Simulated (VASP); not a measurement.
# NaAg3 (P1) in VASP: further runs

NaAg3 is run at these levels: r2SCAN; tasks: single point.

Everything below comes from runs of VASP 6.6.1. Logs are shortened: lines on timing, memory, paths and dates and some standing lists are left out, and cuts for length are marked.

### 1 The cell of the first run

The typed cell holds 4 atoms: a = 4.216 Å, b = 4.175 Å, c = 4.266 Å, α = 88.85°, β = 89.80°, γ = 91.79°.

### 2 Single point, r2SCAN

Contents of POSCAR:

```
NaAg3
1.0
    4.2150500000     -0.0654800000      0.0077300000
   -0.0654800000      4.1744000000      0.0423600000
    0.0077300000      0.0423600000      4.2657000000
Na Ag
1 3
Direct
    0.0149900000      0.9694200000      0.9758600000
    0.9385813645      0.4965218097      0.4671619322
    0.4743600000      0.9787900000      0.4598900000
    0.4679500000      0.4967100000      0.9483700000
```

Contents of INCAR.step1:

```
SYSTEM = NaAg3
ALGO     = Normal         ! electronic algorithm
EDIFF    = 1E-4           ! SCF threshold, eV
ENCUT    = 520            ! plane-wave cutoff, eV
GGA      = PE             ! functional
ISMEAR   = 0              ! smearing method
LASPH    = .TRUE.         ! aspherical terms in the spheres
LCHARG   = .FALSE.        ! write CHGCAR
LREAL    = .FALSE.        ! projectors in reciprocal space
LWAVE    = .TRUE.         ! write WAVECAR
NBANDS   = 28             ! bands
NELM     = 100            ! most SCF steps
PREC     = Accurate       ! precision mode
SIGMA    = 0.1            ! smearing width, eV
```

Contents of INCAR.step2:

```
SYSTEM = NaAg3
ALGO     = Normal         ! electronic algorithm
EDIFF    = 1E-6           ! SCF threshold, eV
ENCUT    = 520            ! plane-wave cutoff, eV
ISIF     = 2              ! what is computed and relaxed
ISMEAR   = 0              ! smearing method
ISTART   = 1            
LASPH    = .TRUE.         ! aspherical terms in the spheres
LCHARG   = .FALSE.        ! write CHGCAR
LMIXTAU  = .TRUE.       
LREAL    = .FALSE.        ! projectors in reciprocal space
LWAVE    = .FALSE.        ! write WAVECAR
METAGGA  = R2SCAN         ! meta-GGA
NBANDS   = 28             ! bands
NELM     = 100            ! most SCF steps
PREC     = Accurate       ! precision mode
SIGMA    = 0.1            ! smearing width, eV
```

Contents of KPOINTS:

```
k-points
0
G
  4 4 4
  0 0 0
```

Potentials or basis: VASP PAW PBE potentials, release 64 (Na_pv, Ag).

Command:

```
$ cat potpaw_PBE.64/Na_pv/POTCAR potpaw_PBE.64/Ag/POTCAR > POTCAR
$ cp INCAR.step1 INCAR
$ mpirun -np 1 vasp_std > vasp.out
$ cp INCAR.step2 INCAR
$ mpirun -np 1 vasp_std > vasp.out
```

OUTCAR:

```text
SYSTEM = NaAg3
   EDIFF = 1E-6
   ENCUT = 520
   ISIF = 2
   ISMEAR = 0
   ISTART = 1
   LASPH = .TRUE.
   LREAL = .FALSE.
   METAGGA = R2SCAN
   NELM = 100
   PREC = Accurate

 ion  position               nearest neighbor table
   1  0.015  0.969  0.976-   4 2.79   3 2.84   2 2.86   4 2.87   3 2.93   2 2.97   4 2.99   3 3.07
                             2 3.08   2 3.09   3 3.17
   2  0.939  0.497  0.467-   4 2.85   3 2.85   1 2.86   3 2.87   1 2.97   4 2.98   3 2.98   4 3.04
                             1 3.08   1 3.09   4 3.14   3 3.18
   3  0.474  0.979  0.460-   1 2.84   2 2.85   4 2.87   2 2.87   1 2.93   2 2.98   4 3.00   4 3.03
                             4 3.04   1 3.07   1 3.17   2 3.18
   4  0.468  0.497  0.948-   1 2.79   2 2.85   3 2.87   1 2.87   2 2.98   1 2.99   3 3.00   3 3.03
                             2 3.04   3 3.04   2 3.14

  LATTYP: Found a triclinic cell.
 ALAT       =     4.1751284244
 B/A-ratio  =     1.3987401699
 C/A-ratio  =     1.7776884791
 COS(alpha) =     0.0018572763
 COS(beta)  =     0.5917662349
 COS(gamma) =     0.6924122729

  Lattice vectors:

 A1 = (   0.0654800000,  -4.1744000000,  -0.0423600000)
 A2 = (  -4.1495700000,  -4.1089200000,  -0.0500900000)
 A3 = (   4.2728000000,  -4.2822400000,  -4.3003300000)

Analysis of symmetry for initial positions (statically):
=====================================================================
 Subroutine PRICEL returns:
 Original cell was already a primitive cell.

 Routine SETGRP: Setting up the symmetry group for a
 triclinic supercell.

 Subroutine GETGRP returns: Found  1 space group operations
 (whereof  1 operations were pure point group operations)
 out of a pool of  2 trial point group operations.

The static configuration has the point symmetry C_1 .

Analysis of symmetry for dynamics (positions and initial velocities):
=====================================================================
 Subroutine PRICEL returns:
 Original cell was already a primitive cell.

 Routine SETGRP: Setting up the symmetry group for a
 triclinic supercell.

 Subroutine GETGRP returns: Found  1 space group operations
 (whereof  1 operations were pure point group operations)
 out of a pool of  2 trial point group operations.

The dynamic configuration has the point symmetry C_1 .

 Subroutine INISYM returns: Found  1 space group operations
 (whereof  1 operations are pure point group operations),
 and found     1 'primitive' translations

----------------------------------------------------------------------------------------

                                     Primitive cell

  volume of cell :      75.0301

  direct lattice vectors                    reciprocal lattice vectors
     4.215050000 -0.065480000  0.007730000     0.237303866  0.003727108 -0.000467037
    -0.065480000  4.174400000  0.042360000     0.003727108  0.239638066 -0.002386450
     0.007730000  0.042360000  4.265700000    -0.000467037 -0.002386450  0.234452657

  length of vectors
     4.215565666  4.175128424  4.265917324     0.237333593  0.239678929  0.234465268

  position of ions in fractional coordinates (direct lattice)
     0.014990000  0.969420000  0.975860000
     0.938581365  0.496521810  0.467161932
     0.474360000  0.978790000  0.459890000
     0.467950000  0.496710000  0.948370000

  ion indices of the primitive-cell ions
   primitive index   ion index
                 1           1
                 2           2
                 3           3
                 4           4

----------------------------------------------------------------------------------------

 KPOINTS: k-points

Automatic generation of k-mesh.
 Grid dimensions read from file:
 generate k-points for:    4    4    4

 Generating k-lattice:

  Cartesian coordinates                     Fractional coordinates (reciprocal lattice)
     0.059325967  0.000931777 -0.000116759     0.250000000  0.000000000  0.000000000
     0.000931777  0.059909516 -0.000596612     0.000000000  0.250000000 -0.000000000
    -0.000116759 -0.000596612  0.058613164     0.000000000  0.000000000  0.250000000

  Length of vectors
     0.059333398  0.059919732  0.058616317

  Shift w.r.t. Gamma in fractional coordinates (k-lattice)
     0.000000000  0.000000000  0.000000000

 Subroutine IBZKPT returns following result:
 ===========================================

 Found     36 irreducible k-points:

 Following reciprocal coordinates:
            Coordinates               Weight
  0.000000  0.000000  0.000000      1.000000
  0.250000  0.000000  0.000000      2.000000
  0.500000  0.000000  0.000000      1.000000
  0.000000  0.250000  0.000000      2.000000
  0.250000  0.250000  0.000000      2.000000
  0.500000  0.250000  0.000000      2.000000
[... 16 lines left out ...]
 -0.000000 -0.250000  0.250000      2.000000
  0.250000 -0.250000  0.250000      2.000000
 [... further k-points ...]
   k-points           NKPTS =     36   k-points in BZ     NKDIM =     36   number of bands    NBANDS=     28
   number of dos      NEDOS =    301   number of ions     NIONS =      4
   total plane-waves  NPLWV =  32768
   dimension x,y,z NGX =    32 NGY =   32 NGZ =   32
   dimension x,y,z NGXF=    64 NGYF=   64 NGZF=   64
   ions per type =               1   3
   NGX,Y,Z   is equivalent  to a cutoff of  12.62, 12.74, 12.47 a.u.
   NGXF,Y,Z  is equivalent  to a cutoff of  25.24, 25.48, 24.94 a.u.
 SYSTEM =  NaAg3
   PREC   = accura    normal or accurate (medium, high low for compatibility)
   ISTART =      1    job   : 0-new  1-cont  2-samecut
   ICHARG =      0    charge: 1-file 2-atom 10-const
   ISPIN  =      1    spin polarized calculation?
   LNONCOLLINEAR =      F non collinear calculations
   LSORBIT =      F    spin-orbit coupling
   LASPH  =      T    aspherical Exc in radial PAW
   ENCUT  =  520.0 eV  38.22 Ry    6.18 a.u.   7.84  7.76  7.93*2*pi/ulx,y,z
   NELM   =    100;   NELMIN=  2; NELMDL=  0     # of ELM steps
   EDIFF  = 0.1E-05   stopping-criterion for ELM
   LREAL  =      F    real-space projection
   EDIFFG = 0.1E-04   stopping-criterion for IOM
   NSW    =      0    number of steps for IOM
   IBRION =     -1    ionic relax: 0-MD 1-quasi-New 2-CG
   NFREE  =      0    steps in history (QN), initial steepest desc. (CG)
   ISIF   =      2    stress and relaxation
   ISYM   =      2    0-nonsym 1-usesym 2-fastsym
   POTIM  = 0.5000    time-step for ionic-motion
   TEBEG  =    0.0;   TEEND  =   0.0 temperature during run
   PSTRESS=    0.0 pullay stress
   NELECT =      40.0000    total number of electrons
   NUPDOWN=      -1.0000    fix difference up-down
   EMIN   =  10.00;   EMAX   =-10.00  energy-range for DOS
   EFERMI =   0.00;   METHOD = LEGACY
   ISMEAR =     0;   SIGMA  =   0.10  broadening in eV -4-tet -1-fermi 0-gaus
   EFERMI_NEDOS =   21; number of points for ismear=-14 and -15
   IALGO  =     38    algorithm
   IMIX   =      4    mixing-type and parameters
     AMIX     =   0.40;   BMIX     =  1.00
     AMIX_MAG =   1.60;   BMIX_MAG =  1.00
  volume/ion in A,a.u.               =      18.76       126.58
  Fermi-wavevector in a.u.,A,eV,Ry     =   1.327444  2.508506 23.974931  1.762108
  Thomas-Fermi vector in A             =   2.456756
   LORBIT       =      0    0 simple, 1 ext, 2 COOP (PROOUT), +10 PAW based schemes
   METAGGA = R2SCAN    functional components
   LHFCALC =     F    Hartree Fock is set to
   AEXX    =    0.0000 exact exchange contribution
   IVDW    =     0    specifies the selected vdW correction
   LEPSILON=     F    determine dielectric tensor
   LRPA    =     F    only Hartree local field effects (RPA)
 non-spin polarized calculation
 Gauss-broadening in eV      SIGMA  =   0.10
  energy-cutoff  :      520.00
  volume of cell :       75.03
 maximum number of plane-waves:      2035
   NGX = 15   NGY = 15   NGZ = 15

 number of electron      40.0000020 magnetization

 Free energy of the ion-electron system (eV)
  ---------------------------------------------------
  ext. energy  EPLUGINS =         0.00000000
  ---------------------------------------------------
  free energy    TOTEN  =       -67.26332348 eV

  energy without entropy =      -67.24983491  energy(sigma->0) =      -67.25657919

 E-fermi :   6.1454     XC(G=0): -11.5308

 val. band max:        6.1448785594   @ k =   0.0000   0.2500   0.2500
 cond. band min:       6.1934479847   @ k =   0.2500   0.5000   0.5000
 fundamental gap:      0.0485694253
 Fermi energy:         6.1454281582

 k-point     1 :       0.0000    0.0000    0.0000
  band No.  band energies     occupation
      1     -18.8774      2.00000
      2     -18.8727      2.00000
      3     -18.8674      2.00000
      4      -0.8586      2.00000
      5      -0.1237      2.00000
      6       0.0755      2.00000
[... 20 lines left out ...]
     27      16.5943      0.00000
     28      16.8514      0.00000

 k-point     2 :       0.2500    0.0000    0.0000
  band No.  band energies     occupation
      1     -18.8798      2.00000
      2     -18.8749      2.00000
      3     -18.8679      2.00000
      4      -0.3570      2.00000
      5       0.1398      2.00000
      6       0.1850      2.00000
[... 20 lines left out ...]
     27      15.0107      0.00000
     28      15.9235      0.00000

 k-point     3 :       0.5000    0.0000    0.0000
  band No.  band energies     occupation
      1     -18.8836      2.00000
      2     -18.8758      2.00000
      3     -18.8682      2.00000
      4       0.1668      2.00000
      5       0.2917      2.00000
      6       0.3125      2.00000
[... 20 lines left out ...]
     27      14.3999      0.00000
     28      14.5960      0.00000

 k-point     4 :       0.0000    0.2500    0.0000
  band No.  band energies     occupation
      1     -18.8808      2.00000
      2     -18.8733      2.00000
      3     -18.8687      2.00000
      4      -0.3399      2.00000
      5       0.1664      2.00000
      6       0.2056      2.00000
[... 20 lines left out ...]
     27      15.0897      0.00000
     28      16.2303      0.00000

 k-point     5 :       0.2500    0.2500    0.0000
  band No.  band energies     occupation
      1     -18.8820      2.00000
      2     -18.8759      2.00000
      3     -18.8689      2.00000
      4       0.0160      2.00000
      5       0.3205      2.00000
      6       0.4620      2.00000
[... 20 lines left out ...]
     27      15.7492      0.00000
     28      16.0051      0.00000

 k-point     6 :       0.5000    0.2500    0.0000
  band No.  band energies     occupation
      1     -18.8832      2.00000
      2     -18.8779      2.00000
      3     -18.8691      2.00000
      4       0.4103      2.00000
      5       0.4874      2.00000
      6       0.6233      2.00000
[... 463 lines left out ...]
      5       0.2842      2.00000
      6       0.3000      2.00000
[... 20 lines left out ...]
     27      18.8313      0.00000
     28      19.0600      0.00000

 k-point    22 :      -0.2500    0.5000    0.2500
  band No.  band energies     occupation
      1     -18.8838      2.00000
      2     -18.8762      2.00000
      3     -18.8718      2.00000
      4       0.2084      2.00000
      5       0.4353      2.00000
      6       0.5683      2.00000
[... 20 lines left out ...]
     27      17.2594      0.00000
     28      17.9095      0.00000

 k-point    23 :      -0.0000   -0.2500    0.2500
  band No.  band energies     occupation
      1     -18.8815      2.00000
      2     -18.8742      2.00000
      3     -18.8706      2.00000
      4       0.0101      2.00000
      5       0.3263      2.00000
      6       0.4546      2.00000
[... 20 lines left out ...]
     27      15.8723      0.00000
     28      16.0463      0.00000

 k-point    24 :       0.2500   -0.2500    0.2500
  band No.  band energies     occupation
      1     -18.8810      2.00000
      2     -18.8771      2.00000
      3     -18.8706      2.00000
      4      -0.0373      2.00000
      5       0.4186      2.00000
      6       0.5075      2.00000
[... 20 lines left out ...]
     27      16.1372      0.00000
     28      16.5884      0.00000

 [... further k-points ...]

------------------------ aborting loop because EDIFF is reached ----------------------------------------

  FORCE on cell =-STRESS in cart. coord.  units (eV):
  Direction    XX          YY          ZZ          XY          YZ          ZX
  --------------------------------------------------------------------------------------
  -------------------------------------------------------------------------------------
  Total       -0.3149445     -0.4985535      0.4244001      0.0542851     -0.2525578     -0.1185362
  in kB       -6.7252560    -10.6460023      9.0625480      1.1591931     -5.3930636     -2.5311971
  external PRESSURE =      -2.7695701 kB  Pullay stress =       0.0000000 kB

 VOLUME and BASIS-vectors are now :
 -----------------------------------------------------------------------------
  energy-cutoff  :      520.00
  volume of cell :       75.03
      direct lattice vectors                 reciprocal lattice vectors
     4.215050000 -0.065480000  0.007730000     0.237303866  0.003727108 -0.000467037
    -0.065480000  4.174400000  0.042360000     0.003727108  0.239638066 -0.002386450
     0.007730000  0.042360000  4.265700000    -0.000467037 -0.002386450  0.234452657

 POSITION                                       TOTAL-FORCE (eV/Angst)
 -----------------------------------------------------------------------------------
      0.00725      4.08710      4.20391        -0.533056      0.340787     -0.156473
      3.92727      2.03101      2.02106         0.288611     -0.252169     -0.046199
      1.93891      4.07428      2.00688         0.054956      0.170450      0.017594
      1.94724      2.08300      4.07012         0.189489     -0.259068      0.185078
 -----------------------------------------------------------------------------------
    total drift:                                0.023741     -0.025504      0.013612

  FREE ENERGIE OF THE ION-ELECTRON SYSTEM (eV)
  ---------------------------------------------------
  free  energy   TOTEN  =       -67.2633234783 eV

  energy  without entropy=      -67.2498349086  energy(sigma->0) =      -67.25657919
```

Run time: 64 s. Hardware: 1 thread of Intel Xeon 6975P-C (Granite Rapids), shared host; peak memory 0.22 GiB.

Results:

- Free energy: -67.2633 eV
- Pressure: -0.3 GPa
- Largest force: 0.652 eV/Å
- Band gap on the k mesh: zero (bands 20 and 21 overlap by 2.60 eV)

Forces in eV/Å, atoms in the order of the input:
```
Na  -0.533  0.341 -0.156
Ag   0.289 -0.252 -0.046
Ag   0.055  0.170  0.018
Ag   0.189 -0.259  0.185
```

Caveat: the k points lie up to 0.38 Å⁻¹ apart, too coarse for converged energies and pressures of a metal; the PAW data sets were made with another functional, which shifts forces and pressure a little.

(Continued in part 2 of 2.)
